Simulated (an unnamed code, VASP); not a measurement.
# KI: VASP beside the unnamed code, part 2 of 2

One calculation is typed for both programs; each brings its own data sets and cutoff. How far apart do they land? The cell is taken from a series of VASP runs on this material, whose earlier steps may have relaxed, scaled or displaced it; both programs get it as it stands.

VASP 6.6.1 and the unnamed code.

So far: Set-up; the unnamed code: zone-centre phonons, LDA.

### Step 3. VASP: zone-centre phonons, LDA

Level of this step: LDA; plane waves and PAW (K_sv, I) (VASP).

The same cell, functional (in two slightly different forms) and mesh now go to VASP, with its own data sets and cutoff.

Lines of VASP's logs that name or quote its potential files are left out.

INCAR

```
SYSTEM = KI
PREC = Accurate
ENCUT = 400
EDIFF = 1E-08
NELM = 100
ISMEAR = 0
SIGMA = 0.02
LREAL = .FALSE.
ALGO = Normal
GGA = CA
NBANDS = 14
LORBIT = 11
LWAVE = .FALSE.
LCHARG = .FALSE.
KPAR = 4
IBRION = 8
LEPSILON = .TRUE.
```

POSCAR

```
KI
1.0
    4.2911970000      0.0000000000      0.0000000000
    0.0000000000      4.2911970000      0.0000000000
    0.0000000000      0.0000000000      4.2911970000
K I
1 1
Direct
    0.0000000000      0.0000000000      0.0000000000
    0.5000000000      0.5000000000      0.5000000000
```

KPOINTS

```
Automatic mesh
0
Gamma
10 10 10
0 0 0
```

Potentials, in the order of the species: K_sv and I (LDA family, release 64).

On the command line:

```bash
$ mpirun -np 4 vasp_std
```

Numbers of over 12 decimals in the logs are rounded to 6 here.

What it wrote:

```text
[banner, memory and clock lines left out]
running    4 mpi-ranks, on    1 nodes
 distrk:  each k-point on    1 cores,    4 groups
 distr:  one band on    1 cores,    1 groups

 POSCAR found type information on POSCAR K I
 POSCAR found :  2 types and       2 ions
 LDA part: xc-table for (Slater(with rela. corr.)+CA(PZ))
 , standard interpolation
 POSCAR, INCAR and KPOINTS ok, starting setup
 FFT: planning ... GRIDC
 FFT: planning ... GRID_SOFT
 FFT: planning ... GRID
 WAVECAR not read
 entering main loop
       N       E                     dE             d eps       ncg     rms          rms(c)
DAV:   1     0.757688461045E+02    0.75769E+02   -0.56730E+03  1568   0.797E+02
DAV:   2    -0.176419938178E+01   -0.77533E+02   -0.72736E+02  2022   0.214E+02
DAV:   3    -0.599033098592E+01   -0.42261E+01   -0.42105E+01  2304   0.421E+01
DAV:   4    -0.616915944767E+01   -0.17883E+00   -0.17877E+00  2382   0.833E+00
DAV:   5    -0.617115886585E+01   -0.19994E-02   -0.19993E-02  2270   0.881E-01    0.285E+00
DAV:   6    -0.607735364427E+01    0.93805E-01   -0.62472E-02  1988   0.198E+00    0.206E+00
DAV:   7    -0.605148233041E+01    0.25871E-01   -0.71273E-02  2030   0.170E+00    0.792E-01
DAV:   8    -0.605109691063E+01    0.38542E-03   -0.13711E-02  1834   0.911E-01    0.212E-01
DAV:   9    -0.605099838858E+01    0.98522E-04   -0.67104E-04  2174   0.183E-01    0.816E-02
DAV:  10    -0.605099921957E+01   -0.83099E-06   -0.11454E-04  2172   0.740E-02    0.362E-02
DAV:  11    -0.605099549787E+01    0.37217E-05   -0.12669E-05  2048   0.194E-02    0.111E-02
DAV:  12    -0.605099561600E+01   -0.11813E-06   -0.82065E-07  2030   0.522E-03    0.188E-02
DAV:  13    -0.605099564349E+01   -0.27490E-07   -0.20004E-07  1920   0.305E-03    0.563E-03
DAV:  14    -0.605099563654E+01    0.69526E-08   -0.16827E-08  2090   0.835E-04
   1 F= -.60509956E+01 E0= -.60509956E+01  d E =-.340857E-11
 Linear response reoptimize wavefunctions to high precision
DAV:   1    -0.605099563410E+01    0.24372E-08   -0.24076E-09  1930   0.307E-04
DAV:   2    -0.605099563410E+01    0.45475E-12   -0.16515E-10  1204   0.860E-05
 Linear response G [H, r] |phi>, progress :
  Direction:   1
       N       E                     dE             d eps       ncg     rms
RMM:   1    -0.531382931102E+02   -0.53138E+02    0.45326E+02  3186   0.916E+01
RMM:   2    -0.547882116021E+02   -0.16499E+01   -0.83341E+00  3061   0.197E+01
RMM:   3    -0.551448310016E+02   -0.35662E+00   -0.22203E+00  3498   0.627E+00
RMM:   4    -0.552016294490E+02   -0.56798E-01   -0.60121E-01  3689   0.236E+00
RMM:   5    -0.552186327494E+02   -0.17003E-01   -0.17667E-01  3637   0.108E+00
RMM:   6    -0.552221559711E+02   -0.35232E-02   -0.49042E-02  3698   0.582E-01
RMM:   7    -0.552241307273E+02   -0.19748E-02   -0.22375E-02  3695   0.311E-01
RMM:   8    -0.552242502274E+02   -0.11950E-03    0.46936E-02  3677   0.175E-01
RMM:   9    -0.552241936057E+02    0.56622E-04   -0.25460E-03  3621   0.887E-02
RMM:  10    -0.552242686234E+02   -0.75018E-04    0.20758E-02  3571   0.478E-02
RMM:  11    -0.552242643774E+02    0.42461E-05    0.66510E-04  3416   0.248E-02
RMM:  12    -0.552242764821E+02   -0.12105E-04    0.65723E-03  3336   0.144E-02
RMM:  13    -0.552242714890E+02    0.49931E-05   -0.14785E-04  3263   0.810E-03
RMM:  14    -0.552242740139E+02   -0.25250E-05    0.16690E-03  3117   0.519E-03
RMM:  15    -0.552242726173E+02    0.13967E-05   -0.44643E-05  3034   0.374E-03
RMM:  16    -0.552242731309E+02   -0.51363E-06    0.34948E-04  2844   0.286E-03
RMM:  17    -0.552242728657E+02    0.26516E-06   -0.41203E-05  2725   0.238E-03
RMM:  18    -0.552242729979E+02   -0.13217E-06    0.86023E-05  2565   0.207E-03
RMM:  19    -0.552242729191E+02    0.78749E-07    0.21995E-05  2482   0.188E-03
RMM:  20    -0.552242729256E+02   -0.64258E-08    0.35632E-05  2356   0.177E-03
RMM:  21    -0.552242729234E+02    0.21955E-08    0.25504E-05  2220   0.170E-03
RMM:  22    -0.552242728966E+02    0.26795E-07    0.67689E-06  2104   0.166E-03
RMM:  23    -0.552242728938E+02    0.27458E-08    0.31760E-05  2041   0.164E-03
 Linear response G [H, r] |phi>, progress :
  Direction:   2
       N       E                     dE             d eps       ncg     rms
RMM:   1    -0.577384333487E+02   -0.57738E+02    0.40153E+02  3192   0.907E+01
RMM:   2    -0.584663513591E+02   -0.72792E+00   -0.77701E+00  3056   0.193E+01
RMM:   3    -0.587652326772E+02   -0.29888E+00   -0.20201E+00  3568   0.594E+00
RMM:   4    -0.588073457983E+02   -0.42113E-01   -0.57417E-01  3720   0.216E+00
RMM:   5    -0.588213349239E+02   -0.13989E-01   -0.16189E-01  3701   0.101E+00
RMM:   6    -0.588239434151E+02   -0.26085E-02   -0.45623E-02  3766   0.536E-01
RMM:   7    -0.588252448523E+02   -0.13014E-02   -0.55047E-03  3769   0.282E-01
RMM:   8    -0.588253468590E+02   -0.10201E-03    0.27820E-02  3781   0.150E-01
RMM:   9    -0.588256105269E+02   -0.26367E-03   -0.98557E-03  3687   0.787E-02
[...]
RMM:  14    -0.811877850340E+00    0.87819E-08   -0.25044E-06  2006   0.106E-04
RMM:  15    -0.811877852303E+00   -0.19631E-08    0.28499E-07  1794   0.992E-05
RMM:  16    -0.811877848032E+00    0.42709E-08   -0.13289E-07  1677   0.974E-05
RMM:  17    -0.811877848302E+00   -0.26969E-09    0.33205E-07  1623   0.958E-05
RMM:  18    -0.811877848638E+00   -0.33623E-09    0.33075E-07  1547   0.956E-05
[...]
RMM:   8    -0.567650391220E+00   -0.25843E-03   -0.53843E-04  7602   0.370E-02    0.889E-03
RMM:   9    -0.567709599983E+00   -0.59209E-04    0.19554E-06  8125   0.189E-02    0.188E-03
RMM:  10    -0.567706476996E+00    0.31230E-05   -0.18202E-05  8503   0.850E-03    0.180E-03
RMM:  11    -0.567699559270E+00    0.69177E-05    0.30046E-05  8018   0.418E-03    0.253E-04
RMM:  12    -0.567698756728E+00    0.80254E-06    0.19971E-05  8327   0.206E-03    0.695E-04
RMM:  13    -0.567696101742E+00    0.26550E-05    0.17519E-05  7973   0.107E-03    0.323E-04
RMM:  14    -0.567695069686E+00    0.10321E-05    0.75499E-06  7902   0.610E-04    0.528E-05
RMM:  15    -0.567695465513E+00   -0.39583E-06    0.53341E-06  6748   0.331E-04    0.117E-04
RMM:  16    -0.567695005940E+00    0.45957E-06    0.26825E-06  5647   0.208E-04    0.333E-05
RMM:  17    -0.567694851808E+00    0.15413E-06    0.16407E-06  4713   0.151E-04    0.942E-06
 change of polarisation eV/A/(eV/A) component  2 :    -0.045     1.026    -0.007
 dielectric tensor                  component  2 :    -0.104     3.351    -0.016
 Linear response to external field, progress :
  Direction:   3
       N       E                     dE             d eps       ncg     rms          rms(c)
RMM:   1    -0.586065974466E+00   -0.58607E+00   -0.13216E+00  7933   0.351E+00
RMM:   2    -0.608515594864E+00   -0.22450E-01   -0.69149E-02  7123   0.949E-01    0.174E+00
RMM:   3    -0.540908607882E+00    0.67607E-01   -0.89459E-02  6513   0.134E+00    0.808E-01
RMM:   4    -0.550672183015E+00   -0.97636E-02   -0.81101E-02  6769   0.121E+00    0.199E-01
RMM:   5    -0.564980132478E+00   -0.14308E-01   -0.11880E-02  7465   0.442E-01    0.423E-02
RMM:   6    -0.567003399569E+00   -0.20233E-02   -0.33080E-03  7929   0.177E-01    0.348E-02
RMM:   7    -0.567393930850E+00   -0.39053E-03   -0.97520E-04  7965   0.724E-02    0.285E-02
RMM:   8    -0.567645967704E+00   -0.25204E-03   -0.32679E-04  7609   0.370E-02    0.925E-03
RMM:   9    -0.567709297707E+00   -0.63330E-04    0.27614E-05  8120   0.191E-02    0.179E-03
RMM:  10    -0.567707627971E+00    0.16697E-05   -0.22353E-05  8508   0.866E-03    0.192E-03
RMM:  11    -0.567700451395E+00    0.71766E-05    0.36824E-05  7989   0.426E-03    0.250E-04
RMM:  12    -0.567699042661E+00    0.14087E-05    0.20074E-05  8342   0.209E-03    0.710E-04
RMM:  13    -0.567696614695E+00    0.24280E-05    0.20268E-05  8009   0.107E-03    0.418E-04
RMM:  14    -0.567694999146E+00    0.16155E-05    0.73748E-06  7887   0.609E-04    0.549E-05
RMM:  15    -0.567695522717E+00   -0.52357E-06    0.65525E-06  7036   0.331E-04    0.112E-04
RMM:  16    -0.567694993270E+00    0.52945E-06    0.22167E-06  5873   0.213E-04    0.306E-05
RMM:  17    -0.567694792361E+00    0.20091E-06    0.21812E-06  4764   0.155E-04    0.878E-06
 change of polarisation eV/A/(eV/A) component  3 :    -0.026    -0.027     1.026
 dielectric tensor                  component  3 :    -0.059    -0.061     3.351
 Linear response DOF=           2
 Linear response progress:
  Degree of freedom:   1/  2
       N       E                     dE             d eps       ncg     rms          rms(c)
RMM:   1    -0.309078012515E+00   -0.30908E+00    0.18967E-01  5206   0.391E+00
RMM:   2    -0.308076171962E+00    0.10018E-02   -0.29335E-02  6296   0.101E+00    0.368E-02
RMM:   3    -0.310183147306E+00   -0.21070E-02   -0.43798E-03  7269   0.299E-01    0.398E-02
RMM:   4    -0.310279896583E+00   -0.96749E-04   -0.16079E-04  7650   0.565E-02    0.337E-02
RMM:   5    -0.310280644407E+00   -0.74782E-06   -0.28796E-05  7116   0.330E-02    0.382E-03
RMM:   6    -0.310286770590E+00   -0.61262E-05   -0.62430E-06  8102   0.961E-03    0.168E-03
RMM:   7    -0.310291916806E+00   -0.51462E-05   -0.10445E-06  8138   0.384E-03    0.102E-03
RMM:   8    -0.310293691463E+00   -0.17747E-05   -0.28262E-07  8064   0.178E-03    0.114E-04
RMM:   9    -0.310293596545E+00    0.94918E-07    0.36693E-07  8500   0.898E-04    0.123E-04
RMM:  10    -0.310293659073E+00   -0.62528E-07    0.33197E-07  8671   0.453E-04    0.861E-05
RMM:  11    -0.310293327679E+00    0.33139E-06    0.82122E-08  8060   0.289E-04    0.271E-05
RMM:  12    -0.310293329840E+00   -0.21610E-08    0.19847E-07  8384   0.190E-04    0.186E-05
RMM:  13    -0.310293288920E+00    0.40920E-07    0.35361E-08  8617   0.133E-04    0.153E-05
RMM:  14    -0.310293332412E+00   -0.43492E-07    0.74987E-08  8211   0.103E-04    0.262E-05
RMM:  15    -0.310293278901E+00    0.53511E-07    0.15964E-08  7755   0.875E-05    0.138E-05
RMM:  16    -0.310293241243E+00    0.37658E-07    0.23827E-08  8020   0.760E-05    0.861E-06
RMM:  17    -0.310293237114E+00    0.41285E-08    0.19437E-09  6928   0.682E-05    0.748E-06
 first order change of Fermi-energy   0.17831E-03
 force on displaced ion       1 direction 1 :  -0.352   0.000  -0.000
 Born effective charge ion    1 direction 1 :   1.257   0.000   0.000
 Linear response progress:
  Degree of freedom:   2/  2
       N       E                     dE             d eps       ncg     rms          rms(c)
RMM:   1    -0.851771021940E-01   -0.85177E-01    0.57075E-02  7596   0.945E-01
RMM:   2    -0.852401827393E-01   -0.63081E-04   -0.21403E-03  6589   0.230E-01    0.333E-02
RMM:   3    -0.854883871813E-01   -0.24820E-03   -0.20211E-04  6586   0.627E-02    0.230E-02
RMM:   4    -0.857123685043E-01   -0.22398E-03   -0.42985E-05  6727   0.280E-02    0.714E-03
RMM:   5    -0.857849962811E-01   -0.72628E-04   -0.67755E-06  7094   0.108E-02    0.267E-03
RMM:   6    -0.857829283229E-01    0.20680E-05   -0.98343E-07  7276   0.442E-03    0.960E-04
RMM:   7    -0.857799814582E-01    0.29469E-05   -0.71845E-07  7708   0.155E-03    0.281E-04
RMM:   8    -0.857799939653E-01   -0.12507E-07    0.27478E-06  8073   0.638E-04    0.126E-04
RMM:   9    -0.857795399118E-01    0.45405E-06   -0.37050E-07  8004   0.292E-04    0.116E-04
RMM:  10    -0.857797666080E-01   -0.22670E-06    0.17921E-06  8117   0.158E-04    0.201E-05
RMM:  11    -0.857796987488E-01    0.67859E-07   -0.29234E-07  8257   0.836E-05    0.707E-06
RMM:  12    -0.857796924554E-01    0.62933E-08    0.32189E-07  8385   0.484E-05    0.722E-06
RMM:  13    -0.857796883944E-01    0.40611E-08    0.42992E-09  7888   0.329E-05    0.325E-06
 first order change of Fermi-energy   0.11237E-03
 force on displaced ion       2 direction 1 :  -0.352  -0.000   0.000
 Born effective charge ion    2 direction 1 :  -1.257   0.000   0.000
 Born effective charges drift removed
 Linear response finished
```

Hardware: 4 MPI ranks of Intel Xeon Platinum 8488C (Sapphire Rapids), shared host.

Parts of OUTCAR (step 3):

```text
ion  position               nearest neighbor table
   1  0.000  0.000  0.000-
   2  0.500  0.500  0.500-

  LATTYP: Found a simple cubic cell.
 ALAT       =     4.2911970000

 Subroutine GETGRP returns: Found 48 space group operations
 (whereof 48 operations were pure point group operations)

The static configuration has the point symmetry O_h .

 Found     56 irreducible k-points:

   k-points           NKPTS =     56   k-points in BZ     NKDIM =     56   number of bands    NBANDS=     14

   dimension x,y,z NGX =    28 NGY =   28 NGZ =   28
   dimension x,y,z NGXF=    56 NGYF=   56 NGZF=   56

   ENCUT  =  400.0 eV  29.40 Ry    5.42 a.u.   7.00  7.00  7.00*2*pi/ulx,y,z

   NELECT =      16.0000    total number of electrons

 k-points in reciprocal lattice and weights: Automatic mesh
   0.00000000  0.00000000  0.00000000       0.001
   0.10000000  0.00000000  0.00000000       0.006
   0.20000000  0.00000000  0.00000000       0.006
   0.30000000  0.00000000  0.00000000       0.006
   0.40000000  0.00000000  0.00000000       0.006
   0.50000000  0.00000000  0.00000000       0.003
   0.10000000  0.10000000  0.00000000       0.012
   0.20000000  0.10000000  0.00000000       0.024
   0.30000000  0.10000000  0.00000000       0.024
[...]
0.50000000  0.50000000  0.40000000       0.006
   0.50000000  0.50000000  0.50000000       0.001

 average (electrostatic) potential at core
       1 -35.3060       2 -94.1726

  Total       -0.8299356     -0.8299356     -0.8299356     -0.0000000     -0.0000000      0.0000000
  in kB      -16.8275010    -16.8275010    -16.8275010     -0.0000000     -0.0000000      0.0000000
  external PRESSURE =     -16.8275010 kB  Pullay stress =       0.0000000 kB

  energy-cutoff  :      400.00
  volume of cell :       79.02
      direct lattice vectors                 reciprocal lattice vectors
     4.291197000  0.000000000  0.000000000     0.233035211  0.000000000  0.000000000
     0.000000000  4.291197000  0.000000000     0.000000000  0.233035211  0.000000000
     0.000000000  0.000000000  4.291197000     0.000000000  0.000000000  0.233035211

 POSITION                                       TOTAL-FORCE (eV/Angst)
 -----------------------------------------------------------------------------------
      0.00000      0.00000      0.00000         0.000000      0.000000      0.000000
      2.14560      2.14560      2.14560         0.000000      0.000000      0.000000
 -----------------------------------------------------------------------------------
    total drift:                               -0.000000      0.000000      0.000000

 MACROSCOPIC STATIC DIELECTRIC TENSOR (including local field effects in DFT)
 ------------------------------------------------------
           3.350597    -0.000000     0.000000
          -0.000000     3.350597     0.000000
          -0.000000    -0.000000     3.350597
 ------------------------------------------------------

 PIEZOELECTRIC TENSOR (including local field effects)  for field in x, y, z        (C/m^2)
          XX          YY          ZZ          XY          YZ          ZX
  --------------------------------------------------------------------------------
  x     0.00000     0.00000     0.00000     0.00000     0.00000     0.00000
  y     0.00000     0.00000     0.00000     0.00000     0.00000     0.00000
  z     0.00000     0.00000     0.00000     0.00000     0.00000     0.00000

 BORN EFFECTIVE CHARGES (including local field effects) (in |e|, cummulative output)
 ---------------------------------------------------------------------------------
 ion    1
    1     1.25725     0.00000     0.00000
    2    -0.00000     1.25725     0.00000
    3     0.00000     0.00000     1.25725
 ion    2
    1    -1.25725    -0.00000     0.00000
    2     0.00000    -1.25725     0.00000
    3     0.00000     0.00000    -1.25725

 Eigenvectors and eigenvalues of the dynamical matrix
 ----------------------------------------------------

   1 f  =    1.696363 THz    10.658561 2PiTHz   56.584570 cm-1     7.015589 meV
             X         Y         Z           dx          dy          dz
      0.000000  0.000000  0.000000    -0.874306    0.000000   -0.000000
      2.145599  2.145599  2.145599     0.485375   -0.000000    0.000000

   2 f  =    1.696363 THz    10.658561 2PiTHz   56.584570 cm-1     7.015589 meV
             X         Y         Z           dx          dy          dz
      0.000000  0.000000  0.000000     0.000000    0.874306   -0.000000
      2.145599  2.145599  2.145599    -0.000000   -0.485375    0.000000

   3 f  =    1.696363 THz    10.658561 2PiTHz   56.584570 cm-1     7.015589 meV
             X         Y         Z           dx          dy          dz
      0.000000  0.000000  0.000000    -0.000000    0.000000    0.874306
      2.145599  2.145599  2.145599     0.000000    0.000000   -0.485375

   4 f/i=    0.000124 THz     0.000778 2PiTHz    0.004131 cm-1     0.000512 meV
             X         Y         Z           dx          dy          dz
      0.000000  0.000000  0.000000     0.000000   -0.000000   -0.485375
      2.145599  2.145599  2.145599    -0.000000    0.000000   -0.874306

   5 f/i=    0.000124 THz     0.000778 2PiTHz    0.004131 cm-1     0.000512 meV
             X         Y         Z           dx          dy          dz
      0.000000  0.000000  0.000000     0.485375   -0.000000   -0.000000
      2.145599  2.145599  2.145599     0.874306    0.000000    0.000000

   6 f/i=    0.000124 THz     0.000778 2PiTHz    0.004131 cm-1     0.000512 meV
             X         Y         Z           dx          dy          dz
      0.000000  0.000000  0.000000    -0.000000    0.485375   -0.000000
      2.145599  2.145599  2.145599     0.000000    0.874306    0.000000

 MACROSCOPIC STATIC DIELECTRIC TENSOR IONIC CONTRIBUTION
 ------------------------------------------------------
          10.284509    -0.000000     0.000000
          -0.000000    10.284509    -0.000000
           0.000000    -0.000000    10.284509
 ------------------------------------------------------

 ELASTIC MODULI CONTR FROM IONIC RELAXATION (kBar)
 Direction    XX          YY          ZZ          XY          YZ          ZX
 --------------------------------------------------------------------------------
 XX           0.0000      0.0000      0.0000      0.0000      0.0000      0.0000
 YY           0.0000      0.0000      0.0000      0.0000      0.0000      0.0000
 ZZ           0.0000      0.0000      0.0000      0.0000      0.0000      0.0000
 XY           0.0000      0.0000      0.0000      0.0000      0.0000      0.0000
 YZ           0.0000      0.0000      0.0000      0.0000      0.0000      0.0000
 ZX           0.0000      0.0000      0.0000      0.0000      0.0000      0.0000
 --------------------------------------------------------------------------------

 PIEZOELECTRIC TENSOR IONIC CONTR  for field in x, y, z        (C/m^2)
          XX          YY          ZZ          XY          YZ          ZX
  --------------------------------------------------------------------------------
  x     0.00000     0.00000     0.00000     0.00000     0.00000     0.00000
  y     0.00000     0.00000     0.00000     0.00000     0.00000     0.00000
  z     0.00000     0.00000     0.00000     0.00000     0.00000     0.00000
```

### Step 4. Comparison

Known differences besides the potentials themselves: the two LDA forms differ slightly; the data sets hold 26 valence electrons in the unnamed code (default PAW (the set named soft_2) files) and 16 in VASP; the cutoff is 420 eV in the unnamed code and 400 eV in VASP; VASP's log shows a relativistic correction to its local exchange, the unnamed code's none. Total energies have different zeros and are not compared.

Both answers:

| quantity | unnamed code | VASP | difference |
| --- | --- | --- | --- |
| ε∞ xx | 3.35 | 3.35 | -0.05 % |
| ε∞ yy | 3.35 | 3.35 | -0.05 % |
| ε∞ zz | 3.35 | 3.35 | -0.05 % |
| Born charge of K1 (mean of the diagonal) (e) | 1.26 | 1.26 | 0.00 |
| Born charge of I2 (mean of the diagonal) (e) | -1.26 | -1.26 | 0.00 |
| optical mode 1 to 3 (cm⁻¹) | 54.6 | 56.6 | -3.44 % |

Modes are paired by rising frequency and degeneracy, not by their patterns, so a pair may still set unlike modes beside each other.

### Step 5. Outcome

```
r.m.s. difference of the optical zone-centre modes, each program's sorted by frequency (zone-centre phonons, LDA) : 1.9 cm⁻¹
difference in optical mode 1 to 3 (zone-centre phonons, LDA)                                                      : -3.4 %
```

The r.m.s. difference of the optical zone-centre modes, each program's sorted by frequency is 1.9 cm⁻¹ (zone-centre phonons, LDA). Among the rows given in per cent, the largest difference of the zone-centre phonons, LDA pair is in optical mode 1 to 3, -3.4 %. Such differences can come from data sets, numerical settings and the points named under the comparisons, not from the functional's error against experiment.

[Lines on the potential files, build, host, timing and source positions are cut from VASP's logs without a mark.]

[Logs are printed without paths, hosts, clocks, repeated set-up lines and the standing remarks that a program may print on its own settings, such as how far it seeks lower states.]

[Hosts, paths, dates, database ids (printed as entryN), source tags and the programs' standing remarks are cut or masked in the printed files.]
